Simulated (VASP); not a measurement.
## NiO: the relaxed cell at several levels

How close do the usual functionals, with and without dispersion, come to the cell of NiO? The levels: LDA, PBEsol, PBE, r2SCAN, PBE + D3(BJ), r2SCAN + rVV10, SCAN and AM05. LASPH is on for some levels and off for others; the table marks which. The start is a cell from a database of measured crystal structures.

Program: VASP 6.6.1. Level of theory: LDA, spin-polarised from a ferromagnetic start (one magnetic atom a cell); plane waves and PAW (Ni, O), in the first sound run; inputs show where later runs differ. Results are calculated unless marked as measured.

**What experiment says.**

For NiO, rock-salt (unstrained reference value), “Band gap bowing in NixMg1−xO” (2016, pmc:4977526) quotes earlier work: lattice constant a (cubic lattice constant, quoted from earlier experiment) 4.177 Å [literature experimental value used as input for Vegard's law in the calculations; sample …].

## Step 1: Set-up

Before any relaxation, the start is as follows. It takes space group Fm-3m (No. 225, cubic). Conventional cell: a = 4.172 Å, b = 4.172 Å, c = 4.172 Å, α = 90.00°, β = 90.00°, γ = 90.00°. Ni has 6 O at 2.09 Å nearest. Nearest to O lie 6 Ni at 2.09 Å. Farther neighbours and most contacts between anions are not listed.

## Step 2: Relaxation with LDA

The start need not lie at this functional's minimum. ISIF = 3 frees volume, shape and positions, and EDIFFG sets the threshold on forces and stress at which the search stops. LDA, the lowest rung, knows the local density alone.

Contents of INCAR:

```
SYSTEM = NiO
PREC = Accurate
ENCUT = 560
EDIFF = 1E-06
NELM = 100
ISMEAR = -1
SIGMA = 0.05
LREAL = .FALSE.
ALGO = Normal
GGA = CA
NBANDS = 15
ISPIN = 2
MAGMOM = 1 0
LMAXMIX = 4
LORBIT = 11
LWAVE = .FALSE.
LCHARG = .FALSE.
KPAR = 2
IBRION = 2
NSW = 60
ISIF = 3
EDIFFG = -0.01
```

Contents of POSCAR:

```
NiO
1.0
    0.0000000000      2.0859016414      2.0859016414
    2.0859016414      0.0000000000      2.0859016414
    2.0859016414      2.0859016414      0.0000000000
Ni O
1 1
Direct
    0.0000000000      0.0000000000      0.0000000000
    0.5000000000      0.5000000000      0.5000000000
```

Contents of KPOINTS:

```
Automatic mesh
0
Gamma
9 9 9
0 0 0
```

The projector-augmented-wave data sets are Ni and O (PBE family, release 64).

The run is started by

```console
mpirun -np 2 vasp_std
```

The program printed:

```text
[banner, memory and clock lines left out]
running    2 mpi-ranks, on    1 nodes
 distrk:  each k-point on    1 cores,    2 groups
 distr:  one band on    1 cores,    1 groups

 POSCAR found type information on POSCAR NiO
 POSCAR found :  2 types and       2 ions
|                                                                             |
|               ----> ADVICE to this user running VASP <----                  |
|                                                                             |
|     You enforced a specific xc type in the INCAR file but a different       |
|     [... a line on the potential file left out ...]
|     I HOPE YOU KNOW WHAT YOU ARE DOING!                                     |
|                                                                             |

 LDA part: xc-table for (Slater(with rela. corr.)+CA(PZ))
 , standard interpolation
 POSCAR, INCAR and KPOINTS ok, starting setup
 FFT: planning ... GRIDC
 FFT: planning ... GRID_SOFT
 FFT: planning ... GRID
 WAVECAR not read
 entering main loop
       N       E                     dE             d eps       ncg     rms          rms(c)
DAV:   1     0.818586808511E+02    0.81859E+02   -0.79469E+03  2172   0.141E+03
DAV:   2    -0.107994382344E+02   -0.92658E+02   -0.80797E+02  2289   0.272E+02
DAV:   3    -0.155127771658E+02   -0.47133E+01   -0.45746E+01  2457   0.654E+01
DAV:   4    -0.155552330481E+02   -0.42456E-01   -0.42432E-01  2529   0.610E+00
DAV:   5    -0.155561553682E+02   -0.92232E-03   -0.92231E-03  2620   0.909E-01    0.137E+01
DAV:   6    -0.149618665834E+02    0.59429E+00   -0.14579E+01  2171   0.748E+01    0.165E+01
DAV:   7    -0.133967155010E+02    0.15652E+01   -0.61521E+00  2283   0.617E+01    0.517E+00
DAV:   8    -0.133293352120E+02    0.67380E-01   -0.38000E-01  2730   0.997E+00    0.203E+00
DAV:   9    -0.133260823350E+02    0.32529E-02   -0.20793E-02  2506   0.186E+00    0.720E-01
DAV:  10    -0.133246963685E+02    0.13860E-02   -0.34974E-03  2475   0.139E+00    0.392E-01
DAV:  11    -0.133250308276E+02   -0.33446E-03   -0.40535E-04  2419   0.196E-01    0.398E-01
DAV:  12    -0.133221591503E+02    0.28717E-02   -0.21415E-03  2478   0.838E-01    0.277E-01
DAV:  13    -0.133167456162E+02    0.54135E-02   -0.45935E-03  2323   0.134E+00    0.523E-01
DAV:  14    -0.133356260771E+02   -0.18880E-01   -0.57251E-02  2354   0.479E+00    0.362E-01
DAV:  15    -0.133368490442E+02   -0.12230E-02   -0.51670E-03  2778   0.110E+00    0.279E-01
DAV:  16    -0.133361228785E+02    0.72617E-03   -0.69329E-04  3085   0.522E-01    0.129E-01
DAV:  17    -0.133357477211E+02    0.37516E-03   -0.11218E-03  2425   0.584E-01    0.112E-01
DAV:  18    -0.133356427372E+02    0.10498E-03   -0.11597E-04  2673   0.160E-01    0.142E-01
DAV:  19    -0.133358133627E+02   -0.17063E-03   -0.79225E-05  2339   0.165E-01    0.960E-02
DAV:  20    -0.133359473205E+02   -0.13396E-03   -0.17016E-04  2437   0.239E-01    0.279E-02
DAV:  21    -0.133359623769E+02   -0.15056E-04   -0.20862E-05  2904   0.710E-02    0.104E-02
DAV:  22    -0.133359644077E+02   -0.20308E-05   -0.19972E-06  1489   0.245E-02    0.462E-03
DAV:  23    -0.133359647022E+02   -0.29457E-06   -0.37732E-07  1246   0.813E-03
   1 F= -.13335965E+02 E0= -.13328540E+02  d E =-.133360E+02  mag=     0.0020
 curvature:   0.00 expect dE= 0.000E+00 dE for cont linesearch  0.000E+00
 trial: gam= 0.00000 g(F)=  0.282E-62 g(S)=  0.354E+00 ort = 0.000E+00 (trialstep = 0.100E+01)
 search vector abs. value=  0.354E+00
 bond charge predicted
       N       E                     dE             d eps       ncg     rms          rms(c)
DAV:   1    -0.174205260000E+02   -0.40846E+01   -0.47911E+01  2296   0.112E+02    0.166E+01
DAV:   2    -0.141339408863E+02    0.32866E+01   -0.10767E+01  2212   0.732E+01    0.732E+00
DAV:   3    -0.136594903089E+02    0.47445E+00   -0.27493E+00  2451   0.431E+01    0.433E+00
DAV:   4    -0.134179348348E+02    0.24156E+00   -0.38192E-01  2942   0.128E+01    0.173E+00
DAV:   5    -0.133695830154E+02    0.48352E-01   -0.80374E-02  3120   0.502E+00    0.481E-01
DAV:   6    -0.133662475469E+02    0.33355E-02   -0.84948E-03  3020   0.160E+00    0.181E-01
DAV:   7    -0.133662944046E+02   -0.46858E-04   -0.10423E-03  2219   0.318E-01    0.706E-02
DAV:   8    -0.133662766933E+02    0.17711E-04   -0.87701E-05  2698   0.212E-01    0.228E-02
DAV:   9    -0.133662714406E+02    0.52527E-05   -0.71042E-06  2922   0.421E-02    0.108E-02
DAV:  10    -0.133662702084E+02    0.12322E-05   -0.25852E-06  2374   0.228E-02    0.278E-03
DAV:  11    -0.133662701782E+02    0.30235E-07   -0.37795E-07  1164   0.736E-03
   2 F= -.13366270E+02 E0= -.13361200E+02  d E =-.303055E-01  mag=     0.0000
[...]
3 F= -.13442281E+02 E0= -.13436331E+02  d E =-.106316E+00  mag=    -0.0000
[...]
4 F= -.13442277E+02 E0= -.13436357E+02  d E =-.106312E+00  mag=     0.0000
 curvature:  -0.22 expect dE=-0.108E-04 dE for cont linesearch -0.108E-04
 ZBRENT: accuracy reached
 trial: gam= 0.00000 g(F)=  0.815E-60 g(S)=  0.491E-04 ort =-0.417E-02 (trialstep = 0.915E+00)
 search vector abs. value=  0.491E-04
 bond charge predicted
       N       E                     dE             d eps       ncg     rms          rms(c)
DAV:   1    -0.134427197888E+02   -0.44275E-03   -0.55001E-03  2226   0.125E+00    0.161E-01
DAV:   2    -0.134423723506E+02    0.34744E-03   -0.12387E-03  2254   0.804E-01    0.843E-02
DAV:   3    -0.134423152277E+02    0.57123E-04   -0.28207E-04  2440   0.402E-01    0.485E-02
DAV:   4    -0.134422883310E+02    0.26897E-04   -0.49700E-05  2906   0.150E-01    0.192E-02
DAV:   5    -0.134422836968E+02    0.46342E-05   -0.66219E-06  3020   0.322E-02    0.357E-03
DAV:   6    -0.134422835429E+02    0.15386E-06   -0.34751E-07  1092   0.727E-03
   5 F= -.13442284E+02 E0= -.13436336E+02  d E =-.671844E-05  mag=    -0.0000
 trial-energy change:   -0.000007  1 .order   -0.000006   -0.000045    0.000033
 step:   0.5265(harm=  0.5265)  dis= 0.00000  next Energy=   -13.442290 (dE=-0.129E-04)
 reached required accuracy - stopping structural energy minimisation
```

Wall time 79 s (2 MPI ranks of AMD EPYC 7R43, shared host); peak memory 0.24 GiB; 2.6 min of CPU time.

Lines that name or quote the potential files are left out of all logs, and their timing lines are given in words.

OUTCAR, selected parts (step 2):

```text
ion  position               nearest neighbor table
   1  0.000  0.000  0.000-   2 2.09   2 2.09   2 2.09   2 2.09   2 2.09   2 2.09
   2  0.500  0.500  0.500-   1 2.09   1 2.09   1 2.09   1 2.09   1 2.09   1 2.09

  LATTYP: Found a face centered cubic cell.
 ALAT       =     4.1718032828

 Subroutine GETGRP returns: Found 48 space group operations
 (whereof 48 operations were pure point group operations)

The static configuration has the point symmetry O_h .

 Found     35 irreducible k-points:

   k-points           NKPTS =     35   k-points in BZ     NKDIM =     35   number of bands    NBANDS=     15

   dimension x,y,z NGX =    24 NGY =   24 NGZ =   24
   dimension x,y,z NGXF=    48 NGYF=   48 NGZF=   48

   ENCUT  =  560.0 eV  41.16 Ry    6.42 a.u.   5.69  5.69  5.69*2*pi/ulx,y,z

   NELECT =      16.0000    total number of electrons

 k-points in reciprocal lattice and weights: Automatic mesh
   0.00000000  0.00000000  0.00000000       0.001
   0.11111111  0.00000000  0.00000000       0.011
   0.22222222  0.00000000  0.00000000       0.011
   0.33333333  0.00000000  0.00000000       0.011
   0.44444444  0.00000000  0.00000000       0.011
   0.11111111  0.11111111  0.00000000       0.008
   0.22222222  0.11111111  0.00000000       0.033
   0.33333333  0.11111111  0.00000000       0.033
   0.44444444  0.11111111  0.00000000       0.033
[...]
-0.33333333  0.44444444  0.11111111       0.033
  -0.33333333  0.44444444  0.22222222       0.033

 average (electrostatic) potential at core
       1 -81.9001       2 -67.6177

 E-fermi :   8.8782

 spin component 1
 k-point     1 :       0.0000    0.0000    0.0000
  band No.  band energies     occupation
    ...
      5       6.7587      1.00000
      6       6.7587      1.00000
      7       6.7587      1.00000
      8       7.0216      1.00000
      9       7.0216      1.00000
     10      11.1493      0.00000
     11      26.9157      0.00000
     12      28.6394      0.00000
     13      28.6394      0.00000
     14      28.6394      0.00000
    ...

 k-point     2 :       0.1111    0.0000    0.0000
  band No.  band energies     occupation
    ...
      5       6.8892      1.00000
      6       6.8892      1.00000
      7       7.0501      1.00000
      8       7.7169      1.00000
      9       7.7169      1.00000
     10      11.9305      0.00000
     11      24.8365      0.00000
     12      28.1976      0.00000
     13      28.1976      0.00000
     14      29.6368      0.00000
    ...

 k-point     3 :       0.2222    0.0000    0.0000
  band No.  band energies     occupation
    ...
      5       7.1701      1.00000
      6       7.1701      1.00000
      7       7.4028      1.00000
      8       8.8125      0.78797
      9       8.8125      0.78797
     10      13.4246      0.00000
     11      22.1936      0.00000
     12      26.5366      0.00000
     13      26.5366      0.00000
     14      30.2834      0.00000
    ...

 k-point     4 :       0.3333    0.0000    0.0000
  band No.  band energies     occupation
    ...
      3       3.1544      1.00000
      4       3.1544      1.00000
      5       7.5030      1.00000
      6       7.5030      1.00000
      7       7.8067      1.00000
      8       9.7387      0.00000
      9       9.7387      0.00000
     10      14.5101      0.00000
     11      20.3845      0.00000
     12      24.7300      0.00000
    ...

 k-point     5 :       0.4444    0.0000    0.0000
  band No.  band energies     occupation
    ...
      3       2.7874      1.00000
      4       2.7874      1.00000
      5       7.7306      1.00000
      6       7.7306      1.00000
      7       8.1497      1.00000
      8      10.2763      0.00000
      9      10.2763      0.00000
     10      14.7020      0.00000
     11      19.8137      0.00000
     12      23.6542      0.00000
    ...

 k-point     6 :       0.1111    0.1111    0.0000
  band No.  band energies     occupation
    ...
      5       6.6117      1.00000
      6       7.0757      1.00000
      7       7.2723      1.00000
      8       7.2723      1.00000
      9       7.9655      1.00000
     10      12.2635      0.00000
     11      24.9728      0.00000
     12      27.5320      0.00000
     13      27.5320      0.00000
     14      28.7339      0.00000
    ...

  Total       -0.0192067     -0.0192067     -0.0192067     -0.0000000      0.0000000     -0.0000000
  in kB       -1.8575516     -1.8575516     -1.8575516     -0.0000000      0.0000000     -0.0000000
  external PRESSURE =      -1.8575516 kB  Pullay stress =       0.0000000 kB

  energy-cutoff  :      560.00
  volume of cell :       16.57
      direct lattice vectors                 reciprocal lattice vectors
    -0.000000000  2.023316811  2.023316811    -0.247118987  0.247118987  0.247118987
     2.023316811  0.000000000  2.023316811     0.247118987 -0.247118987  0.247118987
     2.023316811  2.023316811 -0.000000000     0.247118987  0.247118987 -0.247118987

 POSITION                                       TOTAL-FORCE (eV/Angst)
 -----------------------------------------------------------------------------------
     -0.00000      0.00000      0.00000         0.000000      0.000000      0.000000
      2.02332      2.02332      2.02332        -0.000000     -0.000000     -0.000000
 -----------------------------------------------------------------------------------
    total drift:                                0.000000     -0.000000     -0.000000

  FREE ENERGIE OF THE ION-ELECTRON SYSTEM (eV)
  ---------------------------------------------------
  free  energy   TOTEN  =       -13.4422835429 eV

  energy  without entropy=      -13.4303879617  energy(sigma->0) =      -13.43633575

 reached required accuracy - stopping structural energy minimisation

 total charge
# of ion       s       p       d       tot
------------------------------------------
    1        0.367   0.478   8.434   9.280
    2        1.555   3.389   0.000   4.944
--------------------------------------------------
tot          1.922   3.867   8.434  14.224

 magnetization (x)
# of ion       s       p       d       tot
------------------------------------------
    1       -0.000   0.000  -0.000  -0.000
    2        0.000   0.000   0.000   0.000
--------------------------------------------------
tot         -0.000   0.000  -0.000  -0.000

[... 1 further part left out ...]
```

CONTCAR:

```
NiO
   1.00000000000000
    -0.0000000000000000    2.0233168110881814    2.0233168110881814
     2.0233168110881814    0.0000000000000000    2.0233168110881814
     2.0233168110881814    2.0233168110881814   -0.0000000000000000
  Ni              O
     1     1
Direct
     0.0000000000000000    0.0000000000000000    0.0000000000000000
     0.5000000000000000    0.5000000000000000    0.5000000000000000
```

The moments of the start collapse, so the state is non-magnetic; other starts or orders were not tried. The k-mesh is coarse for a metal. The PAW data sets were made with PBE, though LDA sets exist; this is a small mismatch. After so large a change of volume the plane waves of the start cell no longer fit, so the final stress carries a basis-set error. Oxides and halides of Ni are often magnetic insulators, and a metal at this level, without U or exact exchange, may be an artefact. The run keeps the 48 symmetry operations of its start, so it cannot find a distortion of lower symmetry.

The steps of the relaxation:

| step | energy less that of the first step (eV) | largest force (eV/Å) | pressure (GPa) | volume (Å³) |
| --- | --- | --- | --- | --- |
| 1 | 0.0000 | 0.0000 | -19.51 | 18.15 |
| 2 | -0.0303 | 0.0000 | 22.63 | 15.40 |
| 3 | -0.1063 | 0.0000 | -0.22 | 16.57 |
| 4 | -0.1063 | 0.0000 | 0.25 | 16.54 |
| 5 | -0.1063 | 0.0000 | -0.19 | 16.57 |

| conventional cell, symmetrised | before | after | change |
| --- | --- | --- | --- |
| a (Å) | 4.172 | 4.047 | -3.0 % |
| b (Å) | 4.172 | 4.047 | -3.0 % |
| c (Å) | 4.172 | 4.047 | -3.0 % |
| volume (Å³/atom) | 9.08 | 8.28 | -8.7 % |

Final coordinates:

```
Ni O
1.0
     0.00000    2.02332    2.02332
     2.02332    0.00000    2.02332
     2.02332    2.02332    0.00000
Ni O
1 1
Direct
  0.00000 0.00000 0.00000
  0.50000 0.50000 0.50000
```

Numbers from this step:

```yaml
electrons: 16
bands: 15
irreducible_k_points: 35
symmetry_operations: 48
free_energy_toten: -13.44 eV
energy_at_zero_smearing: -13.44 eV
fermi_energy: 8.878 eV
pressure: -0.1858 GPa
metallic: yes
scf_cycles_over_all_ionic_steps: 54
```

The spin moment in the PAW sphere vanishes on all atoms.

It ends with forces that vanish by symmetry and a pressure of -0.19 GPa. The volume lies -8.7 % from that of the database's start, which holds the thermal and zero-point expansion of its experiment. LDA is known to overbind. The conventional cell has a = 4.047 Å. The moments are lost on the way, which shrinks a magnet's cell; a magnetic solution may have been missed.

(Part 1 of 4 ends here.)

[Lines on the potential files, build, host, timing and source positions are cut from VASP's logs without a mark.]

[Logs are printed without paths, hosts, clocks, repeated set-up lines and the standing remarks that a program may print on its own settings, such as how far it seeks lower states.]

[Hosts, paths, dates, database ids (printed as entryN), source tags and the programs' standing remarks are cut or masked in the printed files.]

[A measured line is paired with the nearest computed mode of its activity, which favours agreement.]

[In band tables of VASP the shares of atoms and orbitals are scaled to a sum of 1 inside the atoms' spheres.]
